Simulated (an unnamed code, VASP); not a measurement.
# SrCl2 in two plane-wave programs, part 2 of 2

One calculation is typed for both programs; each brings its own data sets. How far apart do they land? The cell is taken from a series of runs on this material, whose earlier steps may have relaxed, scaled, displaced or heated it; both programs get it as it stands.

VASP 6.6.1 and the unnamed code.

So far: Set-up; VASP: zone-centre phonons, LDA.

## 3. The unnamed code: zone-centre phonons, LDA

Level of this step: the unnamed code beside VASP: Kohn-Sham DFT, plane waves, LDA (unnamed code).

Unnamed-code runs on norm-conserving files, of PseudoDojo where its log says so.

The same cell, functional (in two slightly different forms) and mesh now go to the unnamed code, which takes its cutoff from its data sets.

input.yaml reads:

```yaml
crystal:
  lattice:
    - [0.0, 3.3995957201, 3.3995957201]
    - [3.3995957201, 0.0, 3.3995957201]
    - [3.3995957201, 3.3995957201, 0.0]
  atoms:
    - { symbol: Sr, position: [0.0, 0.0, 0.0] }
    - { symbol: Cl, position: [0.25, 0.25, 0.25] }
    - { symbol: Cl, position: [0.75, 0.75, 0.75] }
kpoints:
  mp_grid: { grid: [6, 6, 6] }
hamiltonian:
  xc: lda
  pseudopotentials: { kind: nc }
scf:
  occupations: { method: fixed }
output:
  eigenvalues: true
phonons:
  method: dfpt
  qmesh: [2, 2, 2]
  temperatures: { t_max: 1000, t_step: 50 }
  qpath:
    path:
      - [[0.0, 0.0, 0.0], [0.5, 0.0, 0.5], [0.625, 0.25, 0.625]]
      - [[0.375, 0.375, 0.75], [0.0, 0.0, 0.0], [0.5, 0.5, 0.5], [0.5, 0.25, 0.75], [0.5, 0.0, 0.5]]
    npoints: 10
  non_analytic_term:
    high_frequency_dielectric_tensor: [[3.1294, 0.0, 0.0], [0.0, 3.1294, 0.0], [0.0, 0.0, 3.1294]]
    born_effective_charges:
      - { species: Sr, tensor: [[2.4889, 0.0, 0.0], [0.0, 2.4889, 0.0], [0.0, 0.0, 2.4889]] }
      - { species: Cl, tensor: [[-1.2445, 0.0, 0.0], [0.0, -1.2445, 0.0], [0.0, 0.0, -1.2445]] }
      - { species: Cl, tensor: [[-1.2445, 0.0, 0.0], [0.0, -1.2445, 0.0], [0.0, 0.0, -1.2445]] }
    source: "zone-centre run at this cell"
```

Run with:

```
$ dft run input.yaml --threads 4 --pin off --max-ram 7168MiB --backend cpu --events-out ev --progress --plain --runs-dir out
```

Log:

```text
Warning: phonons: the dynamical matrix that this run interpolates holds no multipole term above the dipole-dipole one, and a site of this crystal is no centre of inversion, so its interpolated transverse optical and acoustic branches and sound speeds can stay off near Gamma, and the density of states and the thermodynamics with them. What a run solves at a wave vector of phonons.qpoints, Gamma apart, where the deck admits one, is free of this, and under fd what a larger phonons.supercell samples
Engine: dft, aarch64-unknown-linux-gnu
Pseudopotentials: kind: nc
Pseudopotential: Sr, nc, valence charge 10, recommended cutoff 925.187132 eV (normal), Sr.nc.paw (PseudoDojo's, or run here from an input of PseudoDojo's: the run reads no file of this project's for it)
Pseudopotential: Cl, nc, valence charge 7, recommended cutoff 761.918815 eV (normal), Cl.nc.paw (PseudoDojo's, or run here from an input of PseudoDojo's: the run reads no file of this project's for it)
Functional definition: SPW92
  exchange = slater_x
  correlation = pw_c
Crystal: 3 atoms, lattice volume = 78.580 Å³
Basis set: ecut = 925.187132 eV, 5029 PW (Γ), exchange–correlation on 96×96×96 points (8 copies of the dense FFT grid, shifted against one another)
Bands: 16, of which v1, the nominal top of the filled ones, is band 12 counted from 1 (11 counted from 0)
Symmetry: 48 space group operations
k-points: 16 of 216
Non-local potential: Sr, projectors of the file, l = 0: 2, l = 1: 2, l = 2: 2
Non-local potential: Cl, projectors of the file, l = 0: 2, l = 1: 2, l = 2: 2
Initial density: superposition of atomic densities (chi_scale 0.1, normalization cell, long waves kept (reshape's long-wave potential 0.00 eV rms))
Initial wavefunctions: pseudopotential atomic-orbital guess
Functional: x = slater, c = lda
SCF iter   1: F=—  HF=-1834.005296 eV  |F-HF|=—  |Δ(HF+E_count)|=         —  Δρ=4.42e-2  dr2=2.91e0  ethr=3.10e-3  ⟨swp⟩=6.0  Hψ=1483  notcnv=0  defer=28
preconditioner: auto → none  [insulator: Δε(μ)=3.869 eV  Ē_g=13.460 eV  n_scr=14 (ndim 8)  ℏωp=19.6 eV  f_vac=0.008  ε∞_Penn≈3.1]
SCF iter   2: F=—  HF=-1832.778559 eV  |F-HF|=—  |Δ(HF+E_count)|=    1.23e0  Δρ=1.26e-2  dr2=1.80e-1  ethr=3.10e-3  ⟨swp⟩=4.6  Hψ=767  notcnv=0  defer=13
SCF iter   3: F=—  HF=-1832.721198 eV  |F-HF|=—  |Δ(HF+E_count)|=   5.74e-2  Δρ=4.52e-3  dr2=1.49e-2  ethr=7.52e-4  ⟨swp⟩=2.2  Hψ=391  notcnv=0  defer=28
SCF iter   4: F=—  HF=-1832.719423 eV  |F-HF|=—  |Δ(HF+E_count)|=   1.78e-3  Δρ=1.80e-3  dr2=3.59e-3  ethr=6.23e-5  ⟨swp⟩=3.0  Hψ=317  notcnv=0  defer=30
SCF iter   5: F=—  HF=-1832.718706 eV  |F-HF|=—  |Δ(HF+E_count)|=   7.17e-4  Δρ=4.23e-4  dr2=1.45e-4  ethr=1.50e-5  ⟨swp⟩=3.5  Hψ=547  notcnv=0  defer=30
SCF iter   6: F=—  HF=-1832.718686 eV  |F-HF|=—  |Δ(HF+E_count)|=   1.99e-5  Δρ=5.21e-5  dr2=3.41e-6  ethr=6.04e-7  ⟨swp⟩=2.3  Hψ=448  notcnv=0  defer=30
SCF iter   7: F=—  HF=-1832.718702 eV  |F-HF|=—  |Δ(HF+E_count)|=   1.55e-5  Δρ=1.00e-5  dr2=7.92e-8  ethr=1.42e-8  ⟨swp⟩=2.9  Hψ=471  notcnv=0  defer=23
SCF iter   8: F=—  HF=-1832.718642 eV  |F-HF|=—  |Δ(HF+E_count)|=   5.97e-5  Δρ=7.48e-7  dr2=3.73e-10  ethr=3.30e-10  ⟨swp⟩=2.4  Hψ=439  notcnv=0  defer=18
SCF iter   9: F=-1832.718642 eV  HF=-1832.718642 eV  |F-HF|=5.46e-12  |Δ(HF+E_count)|=  2.82e-11  Δρ=1.18e-7  dr2=7.65e-12  ethr=1.00e-12  ⟨swp⟩=9.7  Hψ=2441  notcnv=0
SCF 1 converged in 9 iterations: F = -1832.718642 eV  dr2 = 7.65e-12
NSCF: frozen V_eff on 16 k-points
NSCF: frozen V_eff on 30 k-points
DFPT response loops at q = (0, 0, 0) (fractional): preconditioner auto → none (the input reference at scf.mixing.eps_inf says where Resta's filter doesn't serve); β = 0.50; Broyden in place of MSR1
NSCF: frozen V_eff on 136 k-points
DFPT response loops at q = (0, 0, -0.5) (fractional): preconditioner auto → Resta (q_TF=auto, 2.239 Å⁻¹)  ε∞=3.4 (no band partly filled); β = 1.00, the filter's whole step (`scf.mixing.beta` (0.50) is not read by the response loops at its default; to damp them type it under 1.00, their step now; it binds the ground state too); Broyden in place of MSR1
NSCF: frozen V_eff on 92 k-points
DFPT response loops at q = (0, -0.5, -0.5) (fractional): preconditioner auto → none (the input reference at scf.mixing.eps_inf says where Resta's filter doesn't serve); β = 0.50; Broyden in place of MSR1
SCF converged after 9 iterations
Free energy (F): -1832.718642 eV
Harris-Foulkes:  -1832.718642 eV  (|F-HF|=5.46e-12)
Internal energy: -1832.718642 eV  (E = F + TS)
E sigma→0 (E₀):  -1832.718642 eV
Fermi energy:    3.676386 eV
--- Per-component energies (eV) ---
  E_band       = -133.811859
  E_kinetic    = 554.910799
  E_local      = -1168.467001  (includes V_loc(G=0)·N_el)
  E_nonlocal   = 264.480984
  E_hartree    = 300.518156
  E_xc         = -472.008769
  E_vxc        = -385.772925  (∫ρ·V_xc dr)
  E_ewald      = -1312.152811
  E_smearing   = -0.000000  (= −TS)
  E_closure    = 0.000000  (closes the sum)
  Σ components = -1832.718642   (vs F -1832.718642, Δ=0.00e0)
--- Band table (eV; the first three rows and the last of 16) ---
  k-point 0: bands = [... 8 lower, 1.2094, 3.3001, 3.3001, 3.3001, 8.8532, 9.4572, 9.4572, 12.4353]
  k-point 1: bands = [... 8 lower, 1.4387, 2.9332, 3.1216, 3.1216, 9.4918, 9.7147, 9.7147, 11.5324]
  k-point 2: bands = [... 8 lower, 1.8709, 2.3271, 2.7443, 2.7443, 10.0937, 10.0937, 10.3092, 11.7410]
  k-point 15: bands = [... 8 lower, 1.9170, 2.7186, 3.2685, 3.5931, 9.3047, 10.7628, 10.8093, 11.0919]
--- Phonons (Γ-DFPT): 2 representative perturbations + reference (Σ response iterations 6) ---
  ASR residual: 1.563e-4 → 0.000e0 eV/Å²; symmetrization residual: 1.569e-6 eV/Å²
  ASR residual per site (eV/Å²): 1.51e-4 1.56e-4 1.56e-4
  Γ frequencies (cm⁻¹): 0.00 0.00 0.00 155.32 155.32 155.32 191.53 191.53 191.53
--- Phonons (arbitrary-q DFPT): 3 irreducible q on the 2×2×2 mesh ---
  q = [0.0000, 0.0000, 0.0000] (star 1, of the zone-centre solve; hermiticity 9.03e-7, symmetrization 1.77e-14): -0.00 -0.00 -0.00 155.32 155.32 155.32 191.53 191.53 191.53
  q = [0.0000, 0.0000, -0.5000] (star 4, 2 solved perturbations on 68 of 216 k-point pairs; hermiticity 9.59e-7, symmetrization 4.52e-8, the responses' own estimated error 1.3e-4 eV/Å²): 69.14 69.14 140.14 168.35 168.35 172.61 172.95 172.95 185.69
  q = [0.0000, -0.5000, -0.5000] (star 3, 4 solved perturbations in 152 linear systems a pass and spin channel, the states on 46 of 216 k-point pairs; hermiticity 4.97e-7, symmetrization 6.59e-9, the responses' own estimated error 1.3e-4 eV/Å²): 84.25 84.25 90.12 116.04 116.04 158.70 200.74 200.74 216.83
  sum rule: each row above includes the acoustic sum rule's correction from the zone centre's row sums; it moved no ω² by more than (1.09 cm⁻¹)²
  mesh force constants: q→R imaginary residual 2.97e-17; ASR residual 1.563e-4 → 0.000e0 eV/Å²; symmetrization residual 4.441e-15 eV/Å²
  interpolated dispersion: 63 rows × 9 modes
  density of states and harmonic sums: on the 16×16×16 q-mesh, interpolated from the force constants of a 2×2×2 supercell (with the dipole–dipole term of supplied tensors)
  largest difference from the sums on the solved wave vectors: F 7.75e-2 eV, S 1.10e-4 and C_V 3.22e-5 eV/K
  zero-point energy: 0.080213 eV/cell   skipped modes (ω ≤ 0): 3   left out of the sums: 8.14e-5 of the cell's modes: C_V's classical limit lies that fraction below 3 k_B per atom; for a crystal, a wire or a layer, F and S can be off by more, and a phonons.interpolated_qmesh denser along its periods is the remedy for the sampling
```

Elapsed: 34 s, on 4 threads of Arm Neoverse V1, shared host.

In the SCF lines HF is the Harris–Foulkes energy and dr2 the Hartree energy of the density residual, in eV; the loop may stop once dr2 is under the threshold and the program's other checks hold. Hψ counts applications of the Hamiltonian.

## 4. Differences

Known differences besides the potentials themselves: fixed occupations in the unnamed code, narrow Gaussian smearing in VASP; VASP's run holds the zone centre alone; the cutoff is 925.187 eV in the unnamed code and 500 eV in VASP; VASP's log shows a relativistic correction to its local exchange, the unnamed code's none. Total energies have different zeros and are not compared.

The two programs side by side:

```csv
quantity,unnamed code,VASP,difference
optical mode 1 to 3 (cm⁻¹),155.3,157.2,-1.16 %
optical mode 4 to 6 (cm⁻¹),191.5,192.5,-0.53 %
```

Modes are paired by rising frequency, not by their patterns, so a pair may set unlike modes beside each other; they are those without the splitting of longitudinal modes.

## 5. Results

* r.m.s. difference of the optical zone-centre modes, each program's sorted by frequency (zone-centre phonons, LDA): 1.5 cm⁻¹
* difference in optical mode 1 to 3 (zone-centre phonons, LDA): -1.2 %

In words: The r.m.s. difference of the optical zone-centre modes, each program's sorted by frequency is 1.5 cm⁻¹ (zone-centre phonons, LDA). Among the rows given in per cent, the largest difference of the zone-centre phonons, LDA pair is in optical mode 1 to 3, -1.2 %. Such differences can come from data sets, numerical settings and the points named under the comparisons, not from the functional's error against experiment.

[Lines on the potential files, build, host, timing and source positions are cut from VASP's logs without a mark.]

[Logs are printed without paths, hosts, clocks, repeated set-up lines and the standing remarks that a program may print on its own settings, such as how far it seeks lower states.]

[Hosts, paths, dates, database ids (printed as entryN), source tags and the programs' standing remarks are cut or masked in the printed files.]

[VASP runs that did not converge can be left out without a line of their own.]
